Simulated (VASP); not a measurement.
# Si: single point with PBEsol

The system is Si.

```
Si
1.0
     2.66079    0.00000    0.00000
    -1.33039    2.30431    0.00000
     0.00000    0.00000    4.55902
Si
2
Cartesian
  0.0000 1.5362 1.1398
  1.3304 0.7681 3.4193
```

This isn't the form of Si at room conditions, which is diamond.

| Item | Value |
| --- | --- |
| Program | VASP 6.6.1 |
| Task | single point |
| Functional | PBEsol |
| Potentials or basis | VASP PAW PBE potentials, release 64 (Si) |
| Cutoff | 520 eV |
| k mesh | 22 × 22 × 12 |
| Occupations | fermi-dirac, width 0.1 eV |
| Spin | no spin polarisation |
| Dipole correction | no |
| Further INCAR settings | ALGO = Normal; EDIFF = 1e-07; NBANDS = 11 |

```json
{
  "Pressure": "0.1 GPa",
  "Band gap on the k mesh": "zero (bands 4 and 5 overlap by 12.67 eV)"
}
```

Levels at points of the mesh, in eV from the Fermi level:
| k point | band 1 | band 2 | band 3 | band 4 | band 5 | band 6 | band 7 | band 8 | band 9 |
| --- | --- | --- | --- | --- | --- | --- | --- | --- | --- |
| (0.00, 0.00, 0.00) | -14.79 | -8.40 | -7.40 | 9.22 | 9.22 | 10.40 | 10.45 | 10.45 | 10.77 |
| (0.50, 0.00, 0.00) | -8.32 | -7.79 | -2.05 | -1.64 | -1.58 | -0.11 | 3.89 | 6.04 | 8.87 |
| (0.00, 0.00, 0.50) | -13.06 | -13.06 | 0.37 | 0.37 | 10.55 | 10.55 | 10.55 | 10.55 | 12.16 |
| (0.50, 0.00, 0.50) | -6.65 | -6.65 | -6.09 | -6.09 | 5.38 | 5.38 | 5.68 | 5.68 | 6.74 |

Run time: 48 s on 1 thread of Intel(R) Xeon(R) Platinum 8488C (Sapphire Rapids) (shared host), peak memory 0.2 GiB.

Caveat: the PAW data sets were made with another functional, which shifts forces and pressure a little.
